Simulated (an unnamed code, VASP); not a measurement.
# Sb2Ru: VASP beside the unnamed code, part 2 of 2

Aim: how closely do two programs agree when they are given the same cell, functional and k mesh? The cell is taken from a series of runs on this material, whose earlier steps may have relaxed, scaled, displaced or heated it; both programs get it as it stands.

VASP 6.6.1 and the unnamed code.

So far. Step 2 (VASP: single point, HSE06, spin-orbit coupling): The k-mesh is coarse for exact exchange; levels may shift by about 0.1 eV on a finer one.

## (3) the unnamed code: single point, HSE06, spin-orbit coupling

Level of this step: the unnamed code beside VASP: Kohn-Sham DFT, plane waves, HSE06, spin-orbit coupling (unnamed code).

The unnamed code runs on its PAW fully relativistic soft_1 files.

The same cell, functional, mesh and smearing now go to the unnamed code, which takes its cutoff from its data sets.

Input file input.yaml:

```yaml
crystal:
  lattice:
    - [5.9514, 0.0, 0.0]
    - [0.0, 6.6743, 0.0]
    - [0.0, 0.0, 3.179]
  atoms:
    - { symbol: Sb, position: [0.1812, 0.359, 0.0] }
    - { symbol: Sb, position: [0.8188, 0.641, 0.0] }
    - { symbol: Sb, position: [0.6812, 0.141, 0.5] }
    - { symbol: Sb, position: [0.3188, 0.859, 0.5] }
    - { symbol: Ru, position: [0.0, 0.0, 0.0] }
    - { symbol: Ru, position: [0.5, 0.5, 0.5] }
kpoints:
  mp_grid: { grid: [4, 2, 4] }
  band_path:
    path:
      - [0.0, 0.0, 0.0]
      - [0.5, 0.0, 0.0]
      - [0.5, 0.5, 0.0]
      - [0.0, 0.5, 0.0]
      - [0.0, 0.0, 0.5]
      - [0.5, 0.0, 0.5]
      - [0.5, 0.5, 0.5]
      - [0.0, 0.5, 0.5]
      - [0.0, 0.0, 0.3]
      - [0.0, 0.25, 0.25]
    npoints: 1
hamiltonian:
  xc: hse06
  pseudopotentials: { kind: paw_fr, paw: { folder: soft_1 } }
scf:
  occupations: { method: fermi_dirac, width: 0.02 }
  n_extra_bands: 12
magnetization:
  noncollinear: true
  spin_orbit: true
output:
  eigenvalues: true
  write_density: true
  write_potential: true
  elf: true
  volumetric_format: npy
```

Started as:

```bash
dft run input.yaml --threads 4 --pin off --max-ram 138240MiB --backend cuda --events-out ev --progress --plain --runs-dir out --devices 1 --max-vram 26GiB
```

Numbers of over 12 decimals in the logs are rounded to 6 here.

The log of the run:

```text
scf.n_extra_bands = 12 over 92 filled bands (N_el = 92.0): the run solves 104 bands
GPUs: using 1 of 1 available (devices: 1).
Engine: dft, x86_64-unknown-linux-gnu
Pseudopotentials: kind: paw_fr
Pseudopotential: Sb, paw, valence charge 15, recommended cutoff 420 eV (normal), soft_1/Sb.paw
Pseudopotential: Ru, paw, valence charge 16, recommended cutoff 420 eV (normal), soft_1/Ru.paw
Functional definition: HSE06
  parameter a = 0.25
  parameter omega = 0.11/bohr
  exchange = pbe_x - a*pbe_x_sr(omega) + a*exact_x_sr(omega)
  correlation = pbe_c
non-collinear run that drives no moment, with spin-orbit: no starting moment large enough to seed its density (crystal.atoms[].spin), no starting occupations that ask for one, no magnetisation constraint and no magnetic field, so the semilocal B_xc is pinned to zero
device memory: the entry about to start is reckoned to put 5.9 GiB on a device that reports 65.3 GiB free (of which the cap on the GPU budget leaves the run 26.0 GiB)
GPU FFT provider: cuFFT
GPU libraries: cuBLAS 13.8.2, cuFFT 12.4.0, cuSOLVER 12.3.4
Crystal: 6 atoms, lattice volume = 126.274 Å³
Basis set: ecut = 420 eV, 2471 PW (Γ)
Bands: 104, of which v1, the nominal top of the filled ones, is band 92 counted from 1 (91 counted from 0)
Symmetry: 8 space group operations + 8 with time reversal
Magnetic group: BNS 58.394 (UNI 492), of the structure as read, at distance tolerance 5.0e-5 Å
k-points: 18 of 32
Projection manifold: j_resolved (fully-relativistic pseudo-atomic orbitals)
Non-local potential: Sb, projectors of the file, resolved by j, l = 0: 2, l = 1: 4, l = 2: 4, l = 3: 2
Non-local potential: Ru, projectors of the file, resolved by j, l = 0: 3, l = 1: 4, l = 2: 4, l = 3: 2
PAW form: soft (Blöchl's): semilocal exchange-correlation on the pseudo side does not see the compensation charge
PAW frozen core: Sb, regenerated for the run's functional, and the local potential with it (the file was generated under x = pbe(κ = 0.804, μ = 0.219515), c = pbe(β = 0.066725))
PAW frozen core: Ru, regenerated for the run's functional, and the local potential with it (the file was generated under x = pbe(κ = 0.804, μ = 0.219515), c = pbe(β = 0.066725))
PAW one-centre angular grid: Sb, 590 points (default); XC on 160 Gauss nodes
PAW one-centre angular grid: Ru, 590 points (default); XC on 96 Gauss nodes
Initial density: superposition of atomic densities (chi_scale 0.1, normalization cell, long waves kept (reshape's long-wave potential 0.00 eV rms))
Initial wavefunctions: pseudopotential atomic-orbital guess
GPU buffer pool allocated for 43200 grid points (all kernels)
GPU transforms: local potential and band sums: pruned to the plane-wave sphere, on 40×45×24
Functional: x = pbe(κ = 0.804, μ = 0.219515), c = pbe(β = 0.066725), warm-up for x = pbe(κ = 0.804, μ = 0.219515) + 0.25 (exact − pbe) at short range (hse, ω = 0.207870 Å⁻¹), c = pbe(β = 0.066725); HSE06 as pw.x's `hse` composes it (authors' and Libxc's form: `xc: wpbeh`)
SCF iter   1: F=—  HF=-37710.782009 eV  |F-HF|=—  |Δ(HF+E_count)|=         —  Δρ=6.74e-2  dr2=5.65e0  dr2_m=0.00e0 (ungated)  ethr=1.00e-1  |M|=0.00e0 ∫|m|=0.00e0 μB  |m|>n=0.0e0 m-floor=0.0e0 τ_xc=0.0e0  β_m=0.30  ⟨swp⟩=4.0  Hψ=6424  notcnv=0
preconditioner: auto → none  [insulator: Δε(μ)=0.466 eV  Ē_g=6.614 eV  σ=0.020 eV  W_gap=1.00  n_scr=38 (ndim 8)  ℏωp=19.8 eV  f_vac=0.000  D(μ)=0.00/eV (n_scr^D=0)]
SCF iter   2: F=—  HF=-37710.282009 eV  |F-HF|=—  |Δ(HF+E_count)|=   5.00e-1  Δρ=3.60e-2  dr2=3.32e0  dr2_m=0.00e0 (ungated)  ethr=6.15e-3  |M|=0.00e0 ∫|m|=0.00e0 μB  |m|>n=0.0e0 m-floor=0.0e0 τ_xc=0.0e0  β_m=0.26  ⟨swp⟩=4.4  Hψ=4551  notcnv=0  defer=4
SCF iter   3: F=—  HF=-37709.833933 eV  |F-HF|=—  |Δ(HF+E_count)|=   4.48e-1  Δρ=2.63e-2  dr2=5.77e-1  dr2_m=0.00e0 (ungated)  ethr=3.61e-3  |M|=0.00e0 ∫|m|=0.00e0 μB  |m|>n=0.0e0 m-floor=0.0e0 τ_xc=0.0e0  β_m=0.36  ⟨swp⟩=3.8  Hψ=4289  notcnv=0  defer=8
iter 4 solved again at ethr=3.95e-5 eV; its pass at ethr=6.28e-4 eV (dr2=3.63e-2 eV) is discarded
SCF iter   4: F=—  HF=-37709.729660 eV  |F-HF|=—  |Δ(HF+E_count)|=   1.04e-1  Δρ=7.45e-3  dr2=3.52e-2  dr2_m=0.00e0 (ungated)  ethr=3.95e-5  |M|=0.00e0 ∫|m|=0.00e0 μB  |m|>n=0.0e0 m-floor=0.0e0 τ_xc=0.0e0  β_m=0.46  ⟨swp⟩=4.8  Hψ=8657  notcnv=0  defer=28
SCF iter   5: F=—  HF=-37709.727964 eV  |F-HF|=—  |Δ(HF+E_count)|=   1.70e-3  Δρ=1.81e-3  dr2=2.04e-3  dr2_m=0.00e0 (ungated)  ethr=3.83e-5  |M|=0.00e0 ∫|m|=0.00e0 μB  |m|>n=0.0e0 m-floor=0.0e0 τ_xc=0.0e0  β_m=0.55  ⟨swp⟩=3.4  Hψ=3978  notcnv=0  defer=4
SCF iter   6: F=—  HF=-37709.728153 eV  |F-HF|=—  |Δ(HF+E_count)|=   1.89e-4  Δρ=2.16e-4  dr2=4.37e-5  dr2_m=0.00e0 (ungated)  ethr=2.22e-6  |M|=0.00e0 ∫|m|=0.00e0 μB  |m|>n=0.0e0 m-floor=0.0e0 τ_xc=0.0e0  β_m=0.59  ⟨swp⟩=4.4  Hψ=4676  notcnv=0  defer=10
[...]
SCF iter   5: F=—  HF=-37708.173487 eV  |F-HF|=—  |Δ(HF+E_count)|=   1.67e-4  Δρ=4.27e-4  dr2=6.20e-5  dr2_m=0.00e0 (ungated)  ethr=1.19e-6  |M|=0.00e0 ∫|m|=0.00e0 μB  |m|>n=0.0e0 m-floor=0.0e0 τ_xc=0.0e0  β_m=0.54  ⟨swp⟩=3.3  Hψ=4052  notcnv=0  defer=4
SCF iter   6: F=-37708.173500 eV  HF=-37708.173502 eV  |F-HF|=2.14e-6  |Δ(HF+E_count)|=   1.53e-5  Δρ=8.62e-5  dr2=4.65e-6  dr2_m=0.00e0 (ungated)  ethr=5.84e-8  |M|=0.00e0 ∫|m|=0.00e0 μB  |m|>n=0.0e0 m-floor=0.0e0 τ_xc=0.0e0  ⟨swp⟩=4.0  Hψ=4592  notcnv=0
SCF 2 stopped early in 6 iterations: F = -37708.173500 eV  dr2 = 4.65e-6
hybrid outer 1: dexx = +5.895e-2 eV, tail = 2.57e-4 eV
GPU FFT provider: cuFFT
GPU libraries: cuBLAS 13.8.2, cuFFT 12.4.0, cuSOLVER 12.3.4
Projection manifold: j_resolved (fully-relativistic pseudo-atomic orbitals)
GPU buffer pool allocated for 43200 grid points (all kernels)
GPU transforms: local potential and band sums: pruned to the plane-wave sphere, on 40×45×24
Exchange kernel: α = 0.2500, screened, ω = 0.2079 Å⁻¹, Wigner–Seitz truncation, v(0) = 1016.2683 eV·Å³, q-mesh 4×2×4, nearest image of the exchange supercell L = 12.72 Å, pair-density grid 40×45×24, without the augmentation charges, whose exchange is taken in its separable form by FFT convolution over the k-point mesh (Sb's pseudopotential file has no solved pseudo-atom that serves an estimate to size it by: one that folds nothing), smooth part of the exact exchange by density-matrix convolution in up to 6.35 GiB of GPU memory as planned if the GPU has room (build and FFT work areas not counted)
Frozen-core exchange: fock
SCF iter   1: F=—  HF=-37708.173371 eV  |F-HF|=—  |Δ(HF+E_count)|=         —  Δρ=5.95e-5  dr2=1.94e-6  dr2_m=0.00e0 (ungated)  ethr=1.40e-6  |M|=0.00e0 ∫|m|=0.00e0 μB  |m|>n=0.0e0 m-floor=0.0e0 τ_xc=0.0e0  β_m=0.30  ⟨swp⟩=4.1  Hψ=4294  notcnv=0
preconditioner: auto → none  [insulator: Δε(μ)=0.519 eV  Ē_g=7.570 eV  σ=0.020 eV  W_gap=1.00  n_scr=38 (ndim 8)  ℏωp=19.8 eV  f_vac=0.000  D(μ)=0.00/eV (n_scr^D=0)]
SCF iter   2: F=—  HF=-37708.173377 eV  |F-HF|=—  |Δ(HF+E_count)|=   6.88e-6  Δρ=4.45e-5  dr2=1.11e-6  dr2_m=0.00e0 (ungated)  ethr=1.79e-9  |M|=0.00e0 ∫|m|=0.00e0 μB  |m|>n=0.0e0 m-floor=0.0e0 τ_xc=0.0e0  β_m=0.42  ⟨swp⟩=5.0  Hψ=6317  notcnv=0
SCF iter   3: F=—  HF=-37708.173378 eV  |F-HF|=—  |Δ(HF+E_count)|=   8.23e-7  Δρ=2.50e-5  dr2=3.14e-7  dr2_m=0.00e0 (ungated)  ethr=1.15e-9  |M|=0.00e0 ∫|m|=0.00e0 μB  |m|>n=0.0e0 m-floor=0.0e0 τ_xc=0.0e0  β_m=0.62  ⟨swp⟩=4.2  Hψ=3884  notcnv=0
SCF iter   4: F=-37708.173378 eV  HF=-37708.173378 eV  |F-HF|=2.49e-8  |Δ(HF+E_count)|=   2.04e-8  Δρ=9.44e-6  dr2=5.69e-8  dr2_m=0.00e0 (ungated)  ethr=3.36e-10  |M|=0.00e0 ∫|m|=0.00e0 μB  |m|>n=0.0e0 m-floor=0.0e0 τ_xc=0.0e0  ⟨swp⟩=4.3  Hψ=4473  notcnv=0  defer=10
SCF 3 converged in 4 iterations: F = -37708.173378 eV  dr2 = 5.69e-8
  greatest PAW one-centre occupation: 1.000 electrons in one spin orbital (limit 2), on the Ru atom at site 4 (counted from 0), in its partial waves of l = 0
hybrid outer 2: dexx = +3.932e-6 eV, tail = 2.28e-7 eV, Δε = 2.92e-3 eV (about 1.27e-4 eV left of the loop's levels)
device memory: the entry about to start is reckoned to put 1.7 GiB on a device that reports 65.2 GiB free (of which the cap on the GPU budget leaves the run 26.0 GiB)
NSCF: frozen V_eff on 10 k-points
hybrid SCF converged: 2 outer / 10 inner (+10 warm-up), last move |dexx| = 3.93e-6 eV, tail = 2.28e-7 eV
Magnetization: |M| = 0.0000 μB,  M = (+0.0000, +0.0000, +0.0000) μB
Absolute magnetization: 0.0000 μB (∫|m|)
  site 0: m = (+0.0000, +0.0000, +0.0000) μB, |m| = 0.0000 μB  (R = 1.08 Å)
  site 1: m = (+0.0000, +0.0000, +0.0000) μB, |m| = 0.0000 μB  (R = 1.08 Å)
  site 2: m = (+0.0000, +0.0000, +0.0000) μB, |m| = 0.0000 μB  (R = 1.08 Å)
  site 3: m = (+0.0000, +0.0000, +0.0000) μB, |m| = 0.0000 μB  (R = 1.08 Å)
  site 4: m = (+0.0000, +0.0000, +0.0000) μB, |m| = 0.0000 μB  (R = 1.08 Å)
  site 5: m = (+0.0000, +0.0000, +0.0000) μB, |m| = 0.0000 μB  (R = 1.08 Å)
Free energy (F): -37708.173377 eV
Frozen-core exchange: fock
Harris-Foulkes:  -37708.173377 eV  (|F-HF|=2.49e-8)
Internal energy: -37708.173377 eV  (E = F + TS)
E sigma→0 (E₀):  -37708.173377 eV
Entropy (-TS):   -0.000000 eV (-0.000 meV/atom)
Fermi energy:    14.673631 eV
--- Per-component energies (eV) ---
  E_band       = -924.823403
  E_kinetic    = 1579.681482
  E_local      = -8977.666278  (includes V_loc(G=0)·N_el)
  E_nonlocal   = 2387.009440
  E_hartree    = 3548.300606
  E_xc         = -593.345998
  E_vxc        = -635.654506  (∫ρ·V_xc dr)
  E_exx        = -273.954078  (= α·E_x^exact, valence–valence)
  E_paw        = -25071.912406  (= ΣΔE_a)
  E_vpaw       = -1826.874461  (= ΣTr[D̂ρ^β])
  E_aug_tail   = 0.001907  (compensation charges beyond the density's cutoff)
  E_ewald      = -10305.440306
  E_core_change = -0.847746  (= ΣΔE_core)
  E_smearing   = -0.000000  (= −TS)
  E_closure    = -0.000000  (closes the sum)
  Σ components = -37708.173377   (vs F -37708.173377, Δ=0.00e0)
--- Band table (eV; the first three rows and the last of 18) ---
  k-point 0: bands = [... 88 lower, 13.2098, 13.2098, 13.5013, 13.5013, 16.7486, 16.7486, 17.4535, 17.4535, ... 8 higher]
  k-point 1: bands = [... 88 lower, 13.2240, 13.2240, 13.3652, 13.3652, 14.9328, 14.9328, 16.0277, 16.0277, ... 8 higher]
  k-point 2: bands = [... 88 lower, 13.4525, 13.4525, 13.4525, 13.4525, 15.6018, 15.6018, 15.6018, 15.6018, ... 8 higher]
  k-point 17: bands = [... 88 lower, 14.4145, 14.4145, 14.4145, 14.4145, 15.7527, 15.7527, 15.7527, 15.7527, ... 8 higher]
```

Elapsed: 75 s, on 1 × NVIDIA H100 80GB HBM3 (shared by up to 3 runs) with 4 threads of AMD EPYC 7R13 (Zen 3), shared host; peak memory 2.4 GiB.

The column dr2 measures how far the density is from self-consistency, as an energy; F and HF (Harris–Foulkes) agree once it is small.

## (4) Differences

Known differences besides the potentials themselves: spin-orbit coupling enters by fully relativistic files in the unnamed code and inside the spheres in VASP; exact exchange at q = 0 is treated differently, which shows on coarse meshes; VASP keeps PBE cores, the unnamed code makes them for the functional; the data sets hold 92 valence electrons in the unnamed code (on its PAW fully relativistic soft_1 files) and 48 in VASP; the cutoff is 420 eV in the unnamed code and 400 eV in VASP; VASP takes a coarser grid for exact exchange (PRECFOCK = Fast). Total energies have different zeros and are not compared.

The two programs side by side:

```
              quantity  unnamed  VASP  difference
gap on the k mesh (eV)   0.518  0.537      -0.019
```

A gap on the mesh is an upper bound, since the band edges may lie between its points.

## (5) What came out

| Property | Result |
| --- | --- |
| difference in gap on the k mesh (single point, HSE06, spin-orbit coupling) | -0.019 eV |

**Reading.** The difference in gap on the k mesh is -0.019 eV (single point, HSE06, spin-orbit coupling), within the 0.08 eV picked in this series as the mark of a large difference. The data sets hold unlike numbers of valence electrons (92 in the unnamed code and 48 in VASP), so part of the differences may come from the potentials. Such differences can come from data sets, numerical settings and the points named under the comparisons, not from the functional's error against experiment.

[Lines on the potential files, build, host, timing and source positions are cut from VASP's logs without a mark.]

[Logs are printed without paths, hosts, clocks, repeated set-up lines and the standing remarks that a program may print on its own settings, such as how far it seeks lower states.]

[Hosts, paths, dates, database ids (printed as entryN), source tags and the programs' standing remarks are cut or masked in the printed files.]

[VASP runs that did not converge can be left out without a line of their own.]
